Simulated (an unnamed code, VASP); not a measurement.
# Si7Se16 (V_Si): VASP beside the unnamed code, part 2 of 2

Aim: how closely do two programs agree when they are given the same cell, functional and k mesh? The cell is taken from a series of runs on this material, whose earlier steps may have relaxed, scaled, displaced or heated it; both programs get it as it stands.

VASP 6.6.1 and the unnamed code.

So far: The starting structure; the unnamed code: single point, HSE06.

In doubt: a hybrid run on one k-point (step 2), which bears on gaps, levels and energies.

### 3. VASP: single point, HSE06

Level of this step: HSE06; plane waves and PAW (Si, Se) (VASP).

The same cell, functional, mesh and smearing now go to VASP, with its own data sets.

Lines of VASP's logs that name or quote its potential files are left out.

The run reads the wave functions of an earlier VASP run, which isn't shown here.

File INCAR:

```
SYSTEM = Si7Se16
PREC = Accurate
ENCUT = 400
EDIFF = 1E-06
NELM = 100
ISMEAR = -1
SIGMA = 0.01
LREAL = Auto
ALGO = Normal
LHFCALC = .TRUE.
AEXX = 0.25
GGA = PE
HFSCREEN = 0.208
LASPH = .TRUE.
NELECT = 126
NBANDS = 86
PRECFOCK = Fast
LORBIT = 11
LWAVE = .FALSE.
LCHARG = .FALSE.
ISIF = 2
```

File POSCAR:

```
Si7Se16
1.0
    0.0000000000     11.1766332575      5.9340228755
    6.6967438576      0.0000000000      5.9340228755
    6.6967438576     11.1766332575      0.0000000000
Si Se
7 16
Direct
    0.1148891145      0.0984089740      0.3862995458
    0.6227427623      0.5896051001      0.9166084398
    0.9017810430      0.8959148953      0.1167633506
    0.1122929978      0.2031824900      0.8437823133
    0.3652012301      0.3437744712      0.1629044288
    0.6521599461      0.6168811545      0.3224426125
    0.8643410266      0.8443911746      0.6442136216
    0.2093965218      0.2168483536      0.4324040191
    0.4103834715      0.5557200213      0.6093463512
    0.7543515653      0.7400148370      0.9011200092
    0.9304927362      0.1263113994      0.1310638639
    0.1373344832      0.9291857078      0.8403681764
    0.2514928474      0.2403538428      0.1251491294
    0.6879699466      0.4656845744      0.2024674939
    0.7329793617      0.6935559117      0.6593501168
    0.0311974924      0.3817833108      0.7432988031
    0.3442414120      0.6232086864      0.1110457112
    0.6443095686      0.9027340918      0.2309126892
    0.8379915135      0.1207795509      0.5626177096
    0.1443548490      0.8198384988      0.4425385038
    0.3681733973      0.2659255989      0.7137452498
    0.6439045520      0.3112541174      0.9888575852
    0.8802104739      0.6369129537      0.2642354044
```

File KPOINTS:

```
Automatic mesh
0
Gamma
1 1 1
0 0 0
```

PAW data sets: Si and Se (PBE family, release 64).

The run is started by

```console
$ export OMP_NUM_THREADS=3
$ mpirun -np 1 vasp_gam
```

Numbers of over 12 decimals in the logs are rounded to 6 here.

The program printed:

```text
[banner, memory and clock lines left out]
running    1 mpi-ranks, on    1 nodes
 distrk:  each k-point on    1 cores,    1 groups
 distr:  one band on    1 cores,    1 groups
 Offloading initialized ...    1 GPUs detected
 POSCAR found type information on POSCAR SiSe
 POSCAR found :  2 types and      23 ions
 LDA part: xc-table for (Slater+PW92), standard interpolation
 found WAVECAR, reading the header
 POSCAR, INCAR and KPOINTS ok, starting setup
 FFT: planning ... GRIDC
 FFT: planning ... GRID_SOFT
 FFT: planning ... GRID
 reading WAVECAR
 the WAVECAR file was read successfully
 initial charge from wavefunction
 entering main loop
       N       E                     dE             d eps       ncg     rms          rms(c)
DAV:   1    -0.122925570028E+03   -0.12293E+03   -0.44157E+00   184   0.722E+00    0.807E+00
DAV:   2    -0.122943642653E+03   -0.18073E-01   -0.25170E-01   200   0.133E+00    0.544E+00
DAV:   3    -0.122923501395E+03    0.20141E-01   -0.42106E-02   216   0.544E-01    0.327E+00
DAV:   4    -0.122920448322E+03    0.30531E-02   -0.11556E-02   202   0.267E-01    0.186E+00
DAV:   5    -0.122918735128E+03    0.17132E-02   -0.96894E-04   200   0.101E-01    0.107E+00
DAV:   6    -0.122917989611E+03    0.74552E-03   -0.64573E-04   194   0.751E-02    0.589E-01
DAV:   7    -0.122917734188E+03    0.25542E-03   -0.23368E-04   208   0.452E-02    0.331E-01
DAV:   8    -0.122917619933E+03    0.11426E-03   -0.55446E-05   200   0.263E-02    0.189E-01
DAV:   9    -0.122917564361E+03    0.55572E-04   -0.26714E-05   216   0.190E-02    0.107E-01
DAV:  10    -0.122917536052E+03    0.28309E-04   -0.14190E-05   202   0.142E-02    0.598E-02
DAV:  11    -0.122917520311E+03    0.15740E-04   -0.78098E-06   216   0.108E-02    0.343E-02
DAV:  12    -0.122917510980E+03    0.93314E-05   -0.45341E-06   170   0.850E-03    0.200E-02
DAV:  13    -0.122917505234E+03    0.57463E-05   -0.29043E-06   160   0.681E-03    0.119E-02
DAV:  14    -0.122917501609E+03    0.36248E-05   -0.19494E-06   154   0.542E-03    0.759E-03
DAV:  15    -0.122917499274E+03    0.23353E-05   -0.11387E-06   144   0.430E-03    0.512E-03
DAV:  16    -0.122917497751E+03    0.15227E-05   -0.98031E-07   138   0.351E-03    0.372E-03
DAV:  17    -0.122917496763E+03    0.98754E-06   -0.56130E-07   128   0.282E-03
   1 F= -.12291750E+03 E0= -.12291750E+03  d E =-.231274E-13
```

Parts of OUTCAR (step 3):

```text
NELECT = 126

 ion  position               nearest neighbor table
   1  0.115  0.098  0.386-   8 2.30  13 2.30  19 2.31  20 2.31   5 2.96   7 3.00
   2  0.623  0.590  0.917-  10 2.30  22 2.31  17 2.31  15 2.32   7 2.97   5 2.99
   3  0.902  0.896  0.117-  11 2.30  23 2.30  12 2.32  18 2.33
   4  0.112  0.203  0.844-  16 2.17  12 2.39  11 2.39  21 2.40
   5  0.365  0.344  0.163-  17 2.31   8 2.31  22 2.33  13 2.33   1 2.96   2 2.99
   6  0.652  0.617  0.322-  14 2.16  18 2.38   9 2.40  23 2.42
   7  0.864  0.844  0.644-  15 2.31  10 2.31  19 2.31  20 2.32   2 2.97   1 3.00
   8  0.209  0.217  0.432-   1 2.30   5 2.31
   9  0.410  0.556  0.609-   6 2.40  21 2.43
  10  0.754  0.740  0.901-   2 2.30   7 2.31
  11  0.930  0.126  0.131-   3 2.30   4 2.39
  12  0.137  0.929  0.840-   3 2.32   4 2.39
  13  0.251  0.240  0.125-   1 2.30   5 2.33
  14  0.688  0.466  0.202-   6 2.16
  15  0.733  0.694  0.659-   7 2.31   2 2.32
  16  0.031  0.382  0.743-   4 2.17
  17  0.344  0.623  0.111-   2 2.31   5 2.31
  18  0.644  0.903  0.231-   3 2.33   6 2.38
  19  0.838  0.121  0.563-   1 2.31   7 2.31
  20  0.144  0.820  0.443-   1 2.31   7 2.32
  21  0.368  0.266  0.714-   4 2.40   9 2.43
  22  0.644  0.311  0.989-   2 2.31   5 2.33
  23  0.880  0.637  0.264-   3 2.30   6 2.42

  LATTYP: Found a face centered orthorhombic cell.
 ALAT       =    11.8680457510
 B/A-ratio  =     1.1285335426
 C/A-ratio  =     1.8834833454

 Subroutine GETGRP returns: Found  1 space group operations
 (whereof  1 operations were pure point group operations)

The static configuration has the point symmetry C_1 .

 Found      1 irreducible k-points:

   k-points           NKPTS =      1   k-points in BZ     NKDIM =      1   number of bands    NBANDS=     86

   dimension x,y,z NGX =    84 NGY =   60 NGZ =   90
   dimension x,y,z NGXF=   168 NGYF=  120 NGZF=  180

   ENCUT  =  400.0 eV  29.40 Ry    5.42 a.u.  20.64 14.59 21.25*2*pi/ulx,y,z

 k-points in reciprocal lattice and weights: Automatic mesh
   0.00000000  0.00000000  0.00000000       1.000

  exchange ACFDT corr.  =         0.00000000  see jH, gK, PRB 81, 115126

 average (electrostatic) potential at core
       1 -87.0395       2 -87.0276       3 -86.3715       4 -86.0602       5 -86.9325
       6 -85.8861       7 -86.9776       8 -54.4524       9 -54.1313      10 -54.4422
      11 -53.7732      12 -53.8185      13 -54.5431      14 -52.2841      15 -54.5123
      16 -52.4742      17 -54.5065      18 -53.7540      19 -54.5528      20 -54.5248
      21 -54.1494      22 -54.4661      23 -53.7683

 E-fermi :   0.1680

 k-point     1 :       0.0000    0.0000    0.0000
  band No.  band energies     occupation
    ...
     59      -0.8472      2.00000
     60      -0.5534      2.00000
     61      -0.4859      2.00000
     62      -0.2469      2.00000
     63      -0.1415      2.00000
     64       2.1344      0.00000
     65       2.2191      0.00000
     66       2.3272      0.00000
     67       2.4433      0.00000
     68       2.7950      0.00000
    ...

  Total        7.9405943      2.9482137     -9.8754835     -0.0928604     -0.0176684     -0.3061001
  in kB       14.3221986      5.3175998    -17.8120969     -0.1674893     -0.0318679     -0.5521030
  external PRESSURE =       0.6092338 kB  Pullay stress =       0.0000000 kB

  energy-cutoff  :      400.00
  volume of cell :      888.29
      direct lattice vectors                 reciprocal lattice vectors
     0.000000000 11.176633258  5.934022876    -0.074663151  0.044736191  0.084259871
     6.696743858  0.000000000  5.934022876     0.074663151 -0.044736191  0.084259871
     6.696743858 11.176633258  0.000000000     0.074663151  0.044736191 -0.084259871

 POSITION                                       TOTAL-FORCE (eV/Angst)
 -----------------------------------------------------------------------------------
      3.24597      5.60160      1.26572         0.023661      0.009700     -0.015133
     10.08673     17.20476      7.19410        -0.007058      0.028510     -0.001689
      6.78165     11.38390     10.66757         0.035253     -0.035455      0.026410
      7.01126     10.68570      1.87204         0.033682     -0.090999     -0.008700
      3.39310      5.90244      4.20708         0.028621      0.027576      0.020879
      6.29041     10.89278      7.53052        -0.119630     -0.068282     -0.014191
      9.96881     16.86056     10.13966        -0.007342      0.028723     -0.013764
      4.34788      7.17317      2.52935        -0.328298     -0.454423      0.092117
      7.80215     11.39715      5.73288        -0.275753      0.034682     -0.102884
     10.99026     18.50260      8.86760        -0.284208     -0.511835     -0.011850
      1.72358     11.86463      6.27110        -0.441485     -0.172613     -0.054574
     11.85025     10.92742      6.32876         0.431203      0.022246     -0.026033
      2.44768      4.20959      2.91863         0.236716      0.479811     -0.050456
      4.47444      9.95209      6.84581         0.410472      0.214643      0.137678
      9.06007     15.56156      8.46509         0.275119      0.429185      0.078167
      7.53439      8.65626      2.45064        -0.098102      0.397732     -0.106661
      4.91711      5.08858      5.74087        -0.423260      0.239094     -0.026054
      7.59174      9.78204      9.18019        -0.279159      0.349092     -0.024142
      4.57654     15.65410      5.68937        -0.356343      0.336699     -0.021762
      8.45382      6.55949      5.72155         0.421430     -0.279955     -0.003781
      6.56060     12.09221      3.76276         0.158073     -0.235261      0.085932
      8.70652     18.24878      5.66793         0.415961     -0.358397     -0.028796
      6.03476     12.79105      9.00265         0.150448     -0.390473      0.069290
 -----------------------------------------------------------------------------------
    total drift:                               -0.001132     -0.009117     -0.001291

  FREE ENERGIE OF THE ION-ELECTRON SYSTEM (eV)
  ---------------------------------------------------
  free  energy   TOTEN  =      -122.9174967633 eV

  energy  without entropy=     -122.9174967633  energy(sigma->0) =     -122.91749676

 total charge
# of ion       s       p       d       tot
------------------------------------------
    1        0.734   0.829   0.000   1.562
    2        0.736   0.819   0.000   1.555
    3        0.731   0.819   0.000   1.550
    4        0.743   0.798   0.000   1.541
    5        0.743   0.819   0.000   1.562
    6        0.747   0.803   0.000   1.550
    7        0.741   0.821   0.000   1.562
    8        1.497   2.392   0.047   3.936
    9        1.491   2.299   0.037   3.827
   10        1.501   2.367   0.052   3.919
   11        1.486   2.399   0.040   3.926
   12        1.482   2.408   0.036   3.926
   13        1.486   2.414   0.042   3.942
   14        1.482   2.429   0.031   3.943
   15        1.485   2.423   0.041   3.950
   16        1.474   2.438   0.028   3.940
   17        1.482   2.430   0.041   3.953
   18        1.480   2.418   0.036   3.934
   19        1.482   2.431   0.041   3.954
   20        1.487   2.411   0.043   3.942
   21        1.488   2.309   0.036   3.834
   22        1.499   2.368   0.049   3.917
   23        1.479   2.420   0.035   3.933
--------------------------------------------------
tot         28.958  44.065   0.635  73.658
```

The run ends at a pressure of 0.06 GPa, with forces up to 0.59 eV/Å.

### 4. Side by side

Known differences besides the potentials themselves: exact exchange at q = 0 is treated differently, which shows on coarse meshes; VASP keeps PBE cores, the unnamed code makes them for the functional; the cutoff is 420 eV in the unnamed code and 400 eV in VASP (PREC = Accurate, projectors in real space); VASP takes a coarser grid for exact exchange (PRECFOCK = Fast). Total energies have different zeros and are not compared.

Both answers:

| quantity | unnamed code | VASP | difference |
| --- | --- | --- | --- |
| gap on the k mesh (eV) | 2.260 | 2.276 | -0.016 |

Forces on 7 of the 23 atoms, those with the largest forces and the largest differences (eV/Å; atoms numbered as in POSCAR):

| atom | unnamed code x, y, z | VASP x, y, z |
| --- | --- | --- |
| Se8 | -0.313, -0.426, 0.091 | -0.328, -0.454, 0.092 |
| Se10 | -0.271, -0.489, -0.011 | -0.284, -0.512, -0.012 |
| Se13 | 0.221, 0.449, -0.046 | 0.237, 0.480, -0.050 |
| Se15 | 0.262, 0.402, 0.081 | 0.275, 0.429, 0.078 |
| Se19 | -0.337, 0.317, -0.025 | -0.356, 0.337, -0.022 |
| Se20 | 0.398, -0.254, -0.001 | 0.421, -0.280, -0.004 |
| Se22 | 0.402, -0.345, -0.034 | 0.416, -0.358, -0.029 |

The forces differ by 13 meV/Å r.m.s., which is 5.7 % of the r.m.s. force of 0.231 eV/Å (both taken over all components). A gap on the mesh is an upper bound, since the band edges may lie between its points. The cell carries a charge of -2 e against a uniform background, so its pressure also hangs on how the neutralising background is counted, and in a defect's cell a gap may be the spacing between its levels.

### 5. Summary of results

```json
{
 "r.m.s. force difference (single point, HSE06)": "5.7 % of the r.m.s. force"
}
```

The r.m.s. force difference is 5.7 % of the r.m.s. force (single point, HSE06), beyond the 3 % picked in this series as the mark of a large difference. The data sets hold unlike numbers of valence electrons (286 in the unnamed code and 126 in VASP), so part of the differences may come from the potentials. What causes the difference of the single point, HSE06 pair stays open here. Such differences can come from data sets, numerical settings and the points named under the comparisons, not from the functional's error against experiment.

[Lines on the potential files, build, host, timing and source positions are cut from VASP's logs without a mark.]

[Logs are printed without paths, hosts, clocks, repeated set-up lines and the standing remarks that a program may print on its own settings, such as how far it seeks lower states.]

[Hosts, paths, dates, database ids (printed as entryN), source tags and the programs' standing remarks are cut or masked in the printed files.]

[VASP runs that did not converge can be left out without a line of their own.]
